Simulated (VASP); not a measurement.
# Ta2O5 (Pm) in VASP: single point with r2SCAN

Aim: the single point of Ta2O5 with r2SCAN.

Program: VASP 6.6.1. These are calculated values, not measurements. Logs are shortened: lines on timing, memory, paths and dates and some standing lists are left out, and cuts for length are marked.

**1. The cell of the first run**

It takes space group Pm (No. 6, monoclinic). Conventional cell: a = 3.666 Å, b = 3.857 Å, c = 6.456 Å, α = 90.00°, β = 90.00°, γ = 90.00°. Ta (site symmetry m) has 6 O at 1.94 to 2.39 Å within 2.6 Å. Ta (site symmetry m) has 6 O at 1.83 to 2.07 Å within 2.4 Å. Within 2.6 Å of O (site symmetry m) lie 2 Ta at 1.94 Å. O (site symmetry m) has 3 Ta at 1.94 to 2.27 Å and 1 O at 2.32 Å within 2.6 Å. Within 2.6 Å of O (site symmetry m) lie 2 Ta at 1.93 Å. O (site symmetry m) has 2 Ta at 1.83 Å within 2.4 Å. O (site symmetry m) has 3 Ta at 2.07 to 2.39 Å and 1 O at 2.32 Å within 2.7 Å.

**2. Single point, r2SCAN (atom 1 (Ta) moved +0.225 Å towards its neighbour atom 4 (O) at 2.169 Å)**

File POSCAR:

```
Ta2O5
1.0
    3.6656528721      0.0000000000      0.0000000000
    0.0000000000      3.8573466781      0.0000000000
    0.0000000000      0.0000000000      6.4561877307
Ta O
2 5
Direct
    0.4481339394      0.0000000000      0.5186372554
    0.0000000000      0.0000000000      0.0000000000
    0.5000000000      0.5000000000      0.5000000000
    0.0000000000      0.0000000000      0.6796671575
    0.0000000000      0.5000000000      0.0000000000
    0.5000000000      0.0000000000      0.0000000000
    0.0000000000      0.0000000000      0.3203328425
```

File INCAR.step1:

```
PREC     = Accurate       # precision mode
ENCUT    = 520            # plane-wave cutoff, eV
ISMEAR   = 0              # smearing method
SIGMA    = 0.05           # smearing width, eV
LREAL    = F              # projectors in reciprocal space
LASPH    = T              # aspherical terms in the spheres
NELM     = 80             # most SCF steps
NBANDS   = 35             # bands
GGA      = PE             # functional
ALGO     = Normal         # electronic algorithm
EDIFF    = 1E-4           # SCF threshold, eV
LWAVE    = T              # write WAVECAR
LCHARG   = F              # write CHGCAR
```

File INCAR.step2:

```
PREC     = Accurate       # precision mode
ENCUT    = 520            # plane-wave cutoff, eV
EDIFF    = 1E-6           # SCF threshold, eV
ISMEAR   = 0              # smearing method
SIGMA    = 0.05           # smearing width, eV
LREAL    = F              # projectors in reciprocal space
LASPH    = T              # aspherical terms in the spheres
NELM     = 80             # most SCF steps
ALGO     = Normal         # electronic algorithm
ISIF     = 2              # what is computed and relaxed
LWAVE    = F              # write WAVECAR
LCHARG   = F              # write CHGCAR
METAGGA  = R2SCAN         # meta-GGA
LMIXTAU  = T            
NBANDS   = 35             # bands
ISTART   = 1
```

File KPOINTS:

```
Automatic mesh
0
Gamma
  8 8 4
```

Potentials or basis: VASP PAW PBE potentials, release 64 (Ta_pv, O).

The run is started by

```console
$ cat potpaw_PBE.64/Ta_pv/POTCAR potpaw_PBE.64/O/POTCAR > POTCAR
$ cp INCAR.step1 INCAR
$ mpirun -np 1 vasp_std > vasp.out
$ cp INCAR.step2 INCAR
$ mpirun -np 1 vasp_std > vasp.out
```

OUTCAR:

```text
PREC = Accurate
   ENCUT = 520
   EDIFF = 1E-6
   ISMEAR = 0
   LREAL = F
   LASPH = T
   NELM = 80
   ISIF = 2
   METAGGA = R2SCAN
   ISTART = 1

 ion  position               nearest neighbor table
   1  0.448  0.000  0.519-   3 1.94   3 1.94   4 1.94   7 2.08   4 2.27   7 2.39   2 3.52
   2  0.000  0.000  0.000-   6 1.83   6 1.83   5 1.93   5 1.93   4 2.07   7 2.07   1 3.52
   3  0.500  0.500  0.500-   1 1.94   1 1.94
   4  0.000  0.000  0.680-   1 1.94   2 2.07   1 2.27
   5  0.000  0.500  0.000-   2 1.93   2 1.93
   6  0.500  0.000  0.000-   2 1.83   2 1.83
   7  0.000  0.000  0.320-   2 2.07   1 2.08   1 2.39

  LATTYP: Found a simple orthorhombic cell.
 ALAT       =     3.6656528721
 B/A-ratio  =     1.0522945878
 C/A-ratio  =     1.7612654433

  Lattice vectors:

 A1 = (   3.6656528721,   0.0000000000,   0.0000000000)
 A2 = (   0.0000000000,   3.8573466781,   0.0000000000)
 A3 = (   0.0000000000,   0.0000000000,   6.4561877307)

Analysis of symmetry for initial positions (statically):
=====================================================================
 Subroutine PRICEL returns:
 Original cell was already a primitive cell.

 Routine SETGRP: Setting up the symmetry group for a
 simple orthorhombic supercell.

 Subroutine GETGRP returns: Found  2 space group operations
 (whereof  2 operations were pure point group operations)
 out of a pool of  8 trial point group operations.

The static configuration has the point symmetry C_1h.

Analysis of symmetry for dynamics (positions and initial velocities):
=====================================================================
 Subroutine PRICEL returns:
 Original cell was already a primitive cell.

 Routine SETGRP: Setting up the symmetry group for a
 simple orthorhombic supercell.

 Subroutine GETGRP returns: Found  2 space group operations
 (whereof  2 operations were pure point group operations)
 out of a pool of  8 trial point group operations.

The dynamic configuration has the point symmetry C_1h.

 Subroutine INISYM returns: Found  2 space group operations
 (whereof  2 operations are pure point group operations),
 and found     1 'primitive' translations

----------------------------------------------------------------------------------------

                                     Primitive cell
[... 97 lines left out ...]
   LSORBIT =      F    spin-orbit coupling
   LASPH  =      T    aspherical Exc in radial PAW
   ENCUT  =  520.0 eV  38.22 Ry    6.18 a.u.   6.82  7.17 12.00*2*pi/ulx,y,z
   NELM   =     80;   NELMIN=  2; NELMDL=  0     # of ELM steps
   EDIFF  = 0.1E-05   stopping-criterion for ELM
   LREAL  =      F    real-space projection
   EDIFFG = 0.1E-04   stopping-criterion for IOM
   NSW    =      0    number of steps for IOM
   IBRION =     -1    ionic relax: 0-MD 1-quasi-New 2-CG
   NFREE  =      0    steps in history (QN), initial steepest desc. (CG)
   ISIF   =      2    stress and relaxation
   ISYM   =      2    0-nonsym 1-usesym 2-fastsym
   POTIM  = 0.5000    time-step for ionic-motion
   TEBEG  =    0.0;   TEEND  =   0.0 temperature during run
   PSTRESS=    0.0 pullay stress
   NELECT =      52.0000    total number of electrons
   NUPDOWN=      -1.0000    fix difference up-down
   EMIN   =  10.00;   EMAX   =-10.00  energy-range for DOS
   EFERMI =   0.00;   METHOD = LEGACY
   ISMEAR =     0;   SIGMA  =   0.05  broadening in eV -4-tet -1-fermi 0-gaus
   EFERMI_NEDOS =   21; number of points for ismear=-14 and -15
   IALGO  =     38    algorithm
   IMIX   =      4    mixing-type and parameters
     AMIX     =   0.40;   BMIX     =  1.00
     AMIX_MAG =   1.60;   BMIX_MAG =  1.00
  volume/ion in A,a.u.               =      13.04        88.01
  Fermi-wavevector in a.u.,A,eV,Ry     =   1.357075  2.564500 25.057209  1.841653
  Thomas-Fermi vector in A             =   2.484024
   LORBIT       =      0    0 simple, 1 ext, 2 COOP (PROOUT), +10 PAW based schemes
   METAGGA = R2SCAN    functional components
   LHFCALC =     F    Hartree Fock is set to
   AEXX    =    0.0000 exact exchange contribution
   IVDW    =     0    specifies the selected vdW correction
   LEPSILON=     F    determine dielectric tensor
   LRPA    =     F    only Hartree local field effects (RPA)
 non-spin polarized calculation
 Gauss-broadening in eV      SIGMA  =   0.05
  energy-cutoff  :      520.00
  volume of cell :       91.29
 maximum number of plane-waves:      2494
 NGX is ok and might be reduce to    28
   NGX = 13   NGY = 15   NGZ = 25

 number of electron      52.0000008 magnetization

 Free energy of the ion-electron system (eV)
  ---------------------------------------------------
  ext. energy  EPLUGINS =         0.00000000
  ---------------------------------------------------
  free energy    TOTEN  =      -146.40397037 eV

  energy without entropy =     -146.40397037  energy(sigma->0) =     -146.40397037

 E-fermi :   2.3394     XC(G=0): -11.1064

 val. band max:        1.9939457140   @ k =   0.5000   0.5000   0.5000
 cond. band min:       3.0849165538   @ k =   0.5000   0.0000   0.0000
 fundamental gap:      1.0909708398
 Fermi energy:         2.3394419140

 k-point     1 :       0.0000    0.0000    0.0000
  band No.  band energies     occupation
      1     -35.7446      2.00000
      2     -35.4170      2.00000
      3     -35.3998      2.00000
      4     -33.6699      2.00000
      5     -33.5540      2.00000
      6     -33.3116      2.00000
[... 901 lines left out ...]
     34       9.7834      0.00000
     35      10.9179      0.00000

 [... further k-points ...]
[... 5 lines left out ...]
  --------------------------------------------------------------------------------------
  -------------------------------------------------------------------------------------
  Total        4.3632239     -0.7430223      0.9557512      0.0000000      0.0000000     -1.7154485
  in kB       76.5776308    -13.0405615     16.7741010      0.0000000      0.0000000    -30.1073205
  external PRESSURE =      26.7703901 kB  Pullay stress =       0.0000000 kB

 VOLUME and BASIS-vectors are now :
 -----------------------------------------------------------------------------
  energy-cutoff  :      520.00
  volume of cell :       91.29
      direct lattice vectors                 reciprocal lattice vectors
     3.665652872  0.000000000  0.000000000     0.272802700  0.000000000  0.000000000
     0.000000000  3.857346678  0.000000000     0.000000000  0.259245560  0.000000000
     0.000000000  0.000000000  6.456187731     0.000000000  0.000000000  0.154890168

 POSITION                                       TOTAL-FORCE (eV/Angst)
 -----------------------------------------------------------------------------------
      1.64270      0.00000      3.34842        -1.573824      0.000000     -1.497508
      0.00000      0.00000      0.00000         0.022971      0.000000      1.626035
      1.83283      1.92867      3.22809         0.143426      0.000000      0.350679
      0.00000      0.00000      4.38806         0.113458      0.000000      0.506876
      0.00000      1.92867      0.00000         0.001478      0.000000     -0.300445
      1.83283      0.00000      0.00000         0.061464      0.000000     -0.616611
      0.00000      0.00000      2.06813         1.231026      0.000000     -0.069027
 -----------------------------------------------------------------------------------
    total drift:                                0.000444      0.000000     -0.000115

  FREE ENERGIE OF THE ION-ELECTRON SYSTEM (eV)
  ---------------------------------------------------
  free  energy   TOTEN  =      -146.4039703718 eV

  energy  without entropy=     -146.4039703718  energy(sigma->0) =     -146.40397037
```

OSZICAR.step1:

```text
N       E                     dE             d eps       ncg     rms          rms(c)
DAV:   1     0.460786300189E+03    0.46079E+03   -0.29257E+04  6308   0.148E+03
DAV:   2    -0.505862042634E+02   -0.51137E+03   -0.49629E+03  7737   0.416E+02
DAV:   3    -0.817724697519E+02   -0.31186E+02   -0.31024E+02  7425   0.105E+02
DAV:   4    -0.821620172920E+02   -0.38955E+00   -0.38897E+00  7652   0.129E+01
DAV:   5    -0.821671203227E+02   -0.51030E-02   -0.51019E-02  7483   0.144E+00    0.498E+01
DAV:   6    -0.666674809277E+02    0.15500E+02   -0.67453E+01  7322   0.517E+01    0.184E+01
DAV:   7    -0.663301701861E+02    0.33731E+00   -0.43067E+00  7453   0.125E+01    0.124E+01
DAV:   8    -0.662083887302E+02    0.12178E+00   -0.67265E-01  7170   0.634E+00    0.207E+00
DAV:   9    -0.661782894852E+02    0.30099E-01   -0.83012E-02  7008   0.207E+00    0.702E-01
DAV:  10    -0.661749936898E+02    0.32958E-02   -0.15532E-02  7181   0.873E-01    0.359E-01
DAV:  11    -0.661754081045E+02   -0.41441E-03   -0.24571E-03  7376   0.290E-01    0.107E-01
DAV:  12    -0.661754778365E+02   -0.69732E-04   -0.23204E-04  6157   0.126E-01
   1 F= -.66175478E+02 E0= -.66175478E+02  d E =-.367775E-23
```

Wall time 5.9 min (1 thread of Intel Xeon 6975P-C (Granite Rapids), shared host); peak memory 0.35 GiB.

Results:

```yaml
Free_energy: -146.4040 eV
Pressure: 2.7 GPa
Largest_force: 2.172 eV/Å
Band_gap_on_the_k_mesh: 1.09 eV, indirect (least direct gap 1.28 eV)
```

Forces in eV/Å, atoms in the order of the input:
```
Ta  -1.574  0.000 -1.498
Ta   0.023  0.000  1.626
O    0.143  0.000  0.351
O    0.113  0.000  0.507
O    0.001  0.000 -0.300
O    0.061  0.000 -0.617
O    1.231  0.000 -0.069
```

Caveat: the cell differs from its parent crystal (atom 1 (Ta) moved +0.225 Å towards its neighbour atom 4 (O) at 2.169 Å); the PAW data sets were made with another functional, which shifts forces and pressure a little; spin-orbit coupling is left out, which moves the levels of the heavy elements.
